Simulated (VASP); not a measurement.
**In2Ag: cell size against the level of theory**

How close do the usual functionals, with and without dispersion, come to the cell of In2Ag? The levels: PBEsol, LDA, PBE, r2SCAN and PBEsol + D3(BJ). The start is a cell from a database of measured crystal structures.

Main program and level: VASP 6.6.1; PBEsol; plane waves and PAW (In_d, Ag), in the first sound run; inputs show where later runs differ.

## 1. The structure

Before any relaxation, the start is as follows. Symmetry: I4/mcm, No. 140, tetragonal system. Conventional cell: a = 6.881 Å, b = 6.881 Å, c = 5.620 Å, α = 90.00°, β = 90.00°, γ = 90.00°. In has 4 Ag at 2.95 Å and 1 In at 3.04 Å nearest. Nearest to Ag lie 2 Ag at 2.81 Å and 8 In at 2.95 Å. Farther neighbours are not listed.

## 2. Relaxation with PBEsol

Properties are meant for the cell that this level of theory prefers, so cell and atoms are relaxed first (ISIF = 3) until forces and stress are small; EDIFFG sets the threshold. PBEsol restores the gradient expansion of exchange and is tuned for the cells of solids.

The input, INCAR:

```
SYSTEM = In2Ag
PREC = Accurate
ENCUT = 520
EDIFF = 1E-06
NELM = 100
ISMEAR = -1
SIGMA = 0.05
LREAL = .FALSE.
ALGO = Normal
GGA = PS
NBANDS = 45
LASPH = .TRUE.
LORBIT = 11
LWAVE = .FALSE.
LCHARG = .FALSE.
KPAR = 2
IBRION = 2
NSW = 60
ISIF = 3
EDIFFG = -0.01
```

The input, POSCAR:

```
In2Ag
1.0
   -3.4405000000      3.4405000000      2.8100000000
    3.4405000000     -3.4405000000      2.8100000000
    3.4405000000      3.4405000000     -2.8100000000
In Ag
4 2
Direct
    0.6563000000      0.1563000000      0.8126000000
    0.1563000000      0.3437000000      0.5000000000
    0.3437000000      0.8437000000      0.1874000000
    0.8437000000      0.6563000000      0.5000000000
    0.2500000000      0.2500000000      0.0000000000
    0.7500000000      0.7500000000      0.0000000000
```

The input, KPOINTS:

```
Automatic mesh
0
Gamma
5 5 5
0 0 0
```

Potentials, in the order of the species: In_d and Ag (PBE family, release 64).

Run with:

```
mpirun -np 2 vasp_std
```

Log:

```text
[banner, memory and clock lines left out]
running    2 mpi-ranks, on    1 nodes
 distrk:  each k-point on    1 cores,    2 groups
 distr:  one band on    1 cores,    1 groups

 POSCAR found type information on POSCAR InAg
 POSCAR found :  2 types and       6 ions
|                                                                             |
|               ----> ADVICE to this user running VASP <----                  |
|                                                                             |
|     You enforced a specific xc type in the INCAR file but a different       |
|     [... a line on the potential file left out ...]
|     I HOPE YOU KNOW WHAT YOU ARE DOING!                                     |
|                                                                             |

 LDA part: xc-table for (Slater+PW92), standard interpolation
 POSCAR, INCAR and KPOINTS ok, starting setup
 FFT: planning ... GRIDC
 FFT: planning ... GRID_SOFT
 FFT: planning ... GRID
 WAVECAR not read
 entering main loop
       N       E                     dE             d eps       ncg     rms          rms(c)
DAV:   1     0.788829090308E+03    0.78883E+03   -0.34947E+04  1630   0.226E+03
DAV:   2     0.814257355037E+02   -0.70740E+03   -0.68787E+03  1625   0.565E+02
DAV:   3    -0.157012570643E+02   -0.97127E+02   -0.94222E+02  1716   0.215E+02
DAV:   4    -0.201155676152E+02   -0.44143E+01   -0.43875E+01  1889   0.486E+01
DAV:   5    -0.202693876515E+02   -0.15382E+00   -0.15376E+00  2277   0.807E+00    0.998E+00
DAV:   6    -0.190198426854E+02    0.12495E+01   -0.75470E+00  1790   0.187E+01    0.689E+00
DAV:   7    -0.189254990202E+02    0.94344E-01   -0.56534E-01  1858   0.621E+00    0.348E+00
DAV:   8    -0.188989773974E+02    0.26522E-01   -0.13079E-01  2171   0.312E+00    0.553E-01
DAV:   9    -0.188941528727E+02    0.48245E-02   -0.28398E-02  2056   0.151E+00    0.403E-01
DAV:  10    -0.188940056453E+02    0.14723E-03   -0.24535E-03  1990   0.422E-01    0.192E-01
DAV:  11    -0.188939394957E+02    0.66150E-04   -0.37985E-04  1988   0.159E-01    0.105E-02
DAV:  12    -0.188939440211E+02   -0.45254E-05   -0.53737E-05  2084   0.448E-02    0.125E-02
DAV:  13    -0.188939442045E+02   -0.18339E-06   -0.17765E-06  1363   0.698E-03
   1 F= -.18893944E+02 E0= -.18883029E+02  d E =-.188939E+02
 curvature:   0.00 expect dE= 0.000E+00 dE for cont linesearch  0.000E+00
 trial: gam= 0.00000 g(F)=  0.116E-02 g(S)=  0.270E-01 ort = 0.000E+00 (trialstep = 0.100E+01)
 search vector abs. value=  0.281E-01
 bond charge predicted
       N       E                     dE             d eps       ncg     rms          rms(c)
DAV:   1    -0.193239027966E+02   -0.42996E+00   -0.10119E+01  1865   0.318E+01    0.424E+00
DAV:   2    -0.189561836174E+02    0.36772E+00   -0.12924E+00  1823   0.115E+01    0.152E+00
DAV:   3    -0.189183696930E+02    0.37814E-01   -0.86424E-02  2134   0.326E+00    0.665E-01
DAV:   4    -0.189097286479E+02    0.86410E-02   -0.16764E-02  2245   0.136E+00    0.373E-01
DAV:   5    -0.189094473517E+02    0.28130E-03   -0.27442E-03  1784   0.494E-01    0.255E-01
DAV:   6    -0.189093221284E+02    0.12522E-03   -0.60827E-04  2272   0.216E-01    0.611E-02
DAV:   7    -0.189093308857E+02   -0.87573E-05   -0.14823E-04  1943   0.116E-01    0.244E-02
DAV:   8    -0.189093303667E+02    0.51895E-06   -0.19148E-05  2263   0.450E-02    0.642E-03
DAV:   9    -0.189093308043E+02   -0.43752E-06   -0.66190E-07  1000   0.746E-03
   2 F= -.18909331E+02 E0= -.18899915E+02  d E =-.153866E-01
[...]
3 F= -.18909418E+02 E0= -.18900073E+02  d E =-.154742E-01
[...]
4 F= -.18912900E+02 E0= -.18903843E+02  d E =-.348188E-02
[...]
5 F= -.18913113E+02 E0= -.18904099E+02  d E =-.369474E-02
[...]
6 F= -.18913115E+02 E0= -.18904106E+02  d E =-.369664E-02
 curvature:  -0.85 expect dE=-0.607E-04 dE for cont linesearch -0.275E-07
 ZBRENT: bracketing found
 ZBRENT: accuracy reached
 trial: gam=-0.02358 g(F)=  0.131E-04 g(S)=  0.584E-04 ort =-0.146E-04 (trialstep = 0.108E+01)
 search vector abs. value=  0.759E-04
 bond charge predicted
       N       E                     dE             d eps       ncg     rms          rms(c)
DAV:   1    -0.189142117937E+02   -0.10964E-02   -0.29002E-02  1842   0.167E+00    0.213E-01
DAV:   2    -0.189132978784E+02    0.91392E-03   -0.31880E-03  1863   0.586E-01    0.813E-02
DAV:   3    -0.189131893917E+02    0.10849E-03   -0.25531E-04  2081   0.170E-01    0.374E-02
DAV:   4    -0.189131597595E+02    0.29632E-04   -0.43264E-05  2271   0.695E-02    0.156E-02
DAV:   5    -0.189131568856E+02    0.28739E-05   -0.97470E-06  1712   0.271E-02    0.988E-03
DAV:   6    -0.189131555886E+02    0.12970E-05   -0.12832E-06   924   0.985E-03    0.247E-03
DAV:   7    -0.189131556060E+02   -0.17479E-07   -0.38321E-07   855   0.661E-03
   7 F= -.18913156E+02 E0= -.18904126E+02  d E =-.405409E-04
 trial-energy change:   -0.000041  1 .order   -0.000040   -0.000078   -0.000002
 step:   1.1152(harm=  1.1152)  dis= 0.00025  next Energy=   -18.913155 (dE=-0.401E-04)
 reached required accuracy - stopping structural energy minimisation
```

Wall time 2.1 min (2 MPI ranks of Intel Xeon 6975P-C (Granite Rapids), shared host); peak memory 0.62 GiB; 4.2 min of CPU time.

Lines that name or quote the potential files are left out of all logs, and their timing lines are given in words.

OUTCAR, selected parts (step 2):

```text
ion  position               nearest neighbor table
   1  0.656  0.156  0.813-   5 2.95   6 2.95   5 2.95   6 2.95   3 3.04   3 3.35   3 3.35   4 3.54
                             2 3.54   2 3.54   4 3.54   4 3.67   2 3.67   2 3.67   4 3.67
   2  0.156  0.344  0.500-   6 2.95   5 2.95   5 2.95   6 2.95   4 3.04   4 3.35   4 3.35   3 3.54
                             1 3.54   1 3.54   3 3.54   1 3.67   3 3.67   1 3.67   3 3.67
   3  0.344  0.844  0.187-   5 2.95   6 2.95   5 2.95   6 2.95   1 3.04   1 3.35   1 3.35   2 3.54
                             4 3.54   4 3.54   2 3.54   2 3.67   4 3.67   4 3.67   2 3.67
   4  0.844  0.656  0.500-   5 2.95   6 2.95   6 2.95   5 2.95   2 3.04   2 3.35   2 3.35   1 3.54
                             1 3.54   3 3.54   3 3.54   1 3.67   3 3.67   3 3.67   1 3.67
   5  0.250  0.250  0.000-   6 2.81   6 2.81   1 2.95   3 2.95   3 2.95   4 2.95   2 2.95   4 2.95
                             1 2.95   2 2.95
   6  0.750  0.750  0.000-   5 2.81   5 2.81   1 2.95   3 2.95   4 2.95   3 2.95   4 2.95   1 2.95
                             2 2.95   2 2.95

  LATTYP: Found a body centered tetragonal cell.
 ALAT       =     6.8810000000
 C/A-ratio  =     0.8167417527

 Subroutine GETGRP returns: Found 16 space group operations
 (whereof  8 operations were pure point group operations)

The static configuration has the point symmetry C_4h.
 The point group associated with its full space group is D_4h.

 Found     18 irreducible k-points:

   k-points           NKPTS =     18   k-points in BZ     NKDIM =     18   number of bands    NBANDS=     45

   dimension x,y,z NGX =    42 NGY =   42 NGZ =   42
   dimension x,y,z NGXF=    84 NGYF=   84 NGZF=   84

   ENCUT  =  520.0 eV  38.22 Ry    6.18 a.u.  10.45 10.45 10.45*2*pi/ulx,y,z

   NELECT =      74.0000    total number of electrons

 k-points in reciprocal lattice and weights: Automatic mesh
   0.00000000  0.00000000  0.00000000       0.008
   0.20000000  0.00000000 -0.00000000       0.064
   0.40000000  0.00000000  0.00000000       0.064
   0.20000000  0.20000000 -0.00000000       0.064
   0.40000000  0.20000000  0.00000000       0.128
  -0.40000000  0.20000000 -0.00000000       0.128
  -0.20000000  0.20000000  0.00000000       0.032
   0.40000000  0.40000000 -0.00000000       0.064
  -0.40000000  0.40000000  0.00000000       0.032
[...]
-0.40000000  0.40000000  0.40000000       0.032
  -0.40000000 -0.40000000  0.40000000       0.016

 average (electrostatic) potential at core
       1 -92.7109       2 -92.7109       3 -92.7109       4 -92.7109       5 -71.4817
       6 -71.4817

 E-fermi :   8.2193

 k-point     1 :       0.0000    0.0000    0.0000
  band No.  band energies     occupation
    ...
     35       6.9797      2.00000
     36       7.3276      2.00000
     37       7.6967      1.99994
     38       7.6967      1.99994
     39       7.8818      1.99766
     40       8.4904      0.00880
     41       8.4904      0.00880
     42       9.0504      0.00000
     43      10.5184      0.00000
     44      13.7349      0.00000
    ...

 k-point     2 :       0.2000    0.0000   -0.0000
  band No.  band energies     occupation
    ...
     33       5.3487      2.00000
     34       5.3951      2.00000
     35       6.2276      2.00000
     36       6.4643      2.00000
     37       7.6024      1.99999
     38       8.2816      0.44736
     39       8.3977      0.05494
     40       9.5957      0.00000
     41      10.1232      0.00000
     42      10.9628      0.00000
    ...

 k-point     3 :       0.4000    0.0000    0.0000
  band No.  band energies     occupation
    ...
     32       3.4268      2.00000
     33       5.1241      2.00000
     34       5.1732      2.00000
     35       5.5964      2.00000
     36       5.6598      2.00000
     37       8.2943      0.36506
     38       9.2289      0.00000
     39      10.0932      0.00000
     40      11.1046      0.00000
     41      11.2622      0.00000
    ...

  Total       -0.0091355     -0.0091355     -0.0244878      0.0000000      0.0000000      0.0000000
  in kB       -0.1117079     -0.1117079     -0.2994353      0.0000000      0.0000000      0.0000000
  external PRESSURE =      -0.1742837 kB  Pullay stress =       0.0000000 kB

  energy-cutoff  :      520.00
  volume of cell :      131.03
      direct lattice vectors                 reciprocal lattice vectors
    -3.397712930  3.397712930  2.837423531     0.000000000  0.147157812  0.176216203
     3.397712930 -3.397712930  2.837423531     0.147157812  0.000000000  0.176216203
     3.397712930  3.397712930 -2.837423531     0.147157812  0.147157812  0.000000000

 POSITION                                       TOTAL-FORCE (eV/Angst)
 -----------------------------------------------------------------------------------
      1.05555      4.45326      0.00000        -0.004845     -0.004845      0.000000
      2.34216      1.05555     -0.00000         0.004845     -0.004845     -0.000000
      2.34216     -1.05555      2.83742         0.004845      0.004845      0.000000
      1.05555      2.34216      2.83742        -0.004845      0.004845     -0.000000
      0.00000      0.00000      1.41871        -0.000000      0.000000     -0.000000
      0.00000      0.00000      4.25614        -0.000000      0.000000     -0.000000
 -----------------------------------------------------------------------------------
    total drift:                               -0.000000     -0.000000      0.000000

  FREE ENERGIE OF THE ION-ELECTRON SYSTEM (eV)
  ---------------------------------------------------
  free  energy   TOTEN  =       -18.9131556060 eV

  energy  without entropy=      -18.8950967047  energy(sigma->0) =      -18.90412616

 reached required accuracy - stopping structural energy minimisation

 total charge
# of ion       s       p       d       tot
------------------------------------------
    1        0.945   0.568   9.859  11.371
    2        0.945   0.568   9.859  11.371
    3        0.945   0.568   9.859  11.371
    4        0.945   0.568   9.859  11.371
    5        0.444   0.364   9.112   9.920
    6        0.444   0.364   9.112   9.920
--------------------------------------------------
tot          4.667   2.999  57.659  65.326

[... 3 further parts left out ...]
```

The k-mesh is coarse for a metal. The PAW data sets were made with PBE, which is usual practice but a small mismatch for other functionals. The run keeps the 16 symmetry operations of its start, so it cannot find a distortion of lower symmetry.

Relaxation path:

```csv
step,energy less that of the first step (eV),largest force (eV/Å),pressure (GPa),volume (Å³)
1,0.0000,0.0774,-0.98,133.05
2,-0.0154,0.0635,0.28,130.46
3,-0.0155,0.0615,0.38,130.25
4,-0.0190,0.0219,0.13,130.74
5,-0.0192,0.0098,0.07,130.88
6,-0.0192,0.0082,0.05,130.90
7,-0.0192,0.0069,-0.02,131.03
```

```csv
"conventional cell, symmetrised",before,after,change
a (Å),6.881,6.795,-1.2 %
b (Å),6.881,6.795,-1.2 %
c (Å),5.620,5.675,+1.0 %
volume (Å³/atom),22.17,21.84,-1.5 %
```

Final coordinates:

```
In Ag
1.0
    -3.39771    3.39771    2.83742
     3.39771   -3.39771    2.83742
     3.39771    3.39771   -2.83742
In Ag
4 2
Cartesian
  1.0556 4.4533 0.0000
  2.3422 1.0556 0.0000
  2.3422 -1.0556 2.8374
  1.0556 2.3422 2.8374
  0.0000 0.0000 1.4187
  0.0000 0.0000 4.2561
```

Numbers from this step:

| Quantity | Value |
| --- | --- |
| electrons | 74 |
| bands | 45 |
| irreducible k-points | 18 |
| symmetry operations | 16 |
| free energy (TOTEN) | -18.91 eV |
| energy at zero smearing | -18.90 eV |
| Fermi energy | 8.219 eV |
| pressure | -0.01743 GPa |
| metallic | yes |
| SCF cycles over all ionic steps | 54 |

It ends with a largest force of 0.007 eV/Å and a pressure of -0.02 GPa. The volume lies -1.5 % from that of the database's start, which holds the thermal and zero-point expansion of its experiment. The conventional cell has a = 6.795 and c = 5.675 Å.

(Part 1 of 3 ends here.)

[Lines on the potential files, build, host, timing and source positions are cut from VASP's logs without a mark.]

[Logs are printed without paths, hosts, clocks, repeated set-up lines and the standing remarks that a program may print on its own settings, such as how far it seeks lower states.]

[Hosts, paths, dates, database ids (printed as entryN), source tags and the programs' standing remarks are cut or masked in the printed files.]

[A measured line is paired with the nearest computed mode of its activity, which favours agreement.]

[In band tables of VASP the shares of atoms and orbitals are scaled to a sum of 1 inside the atoms' spheres.]
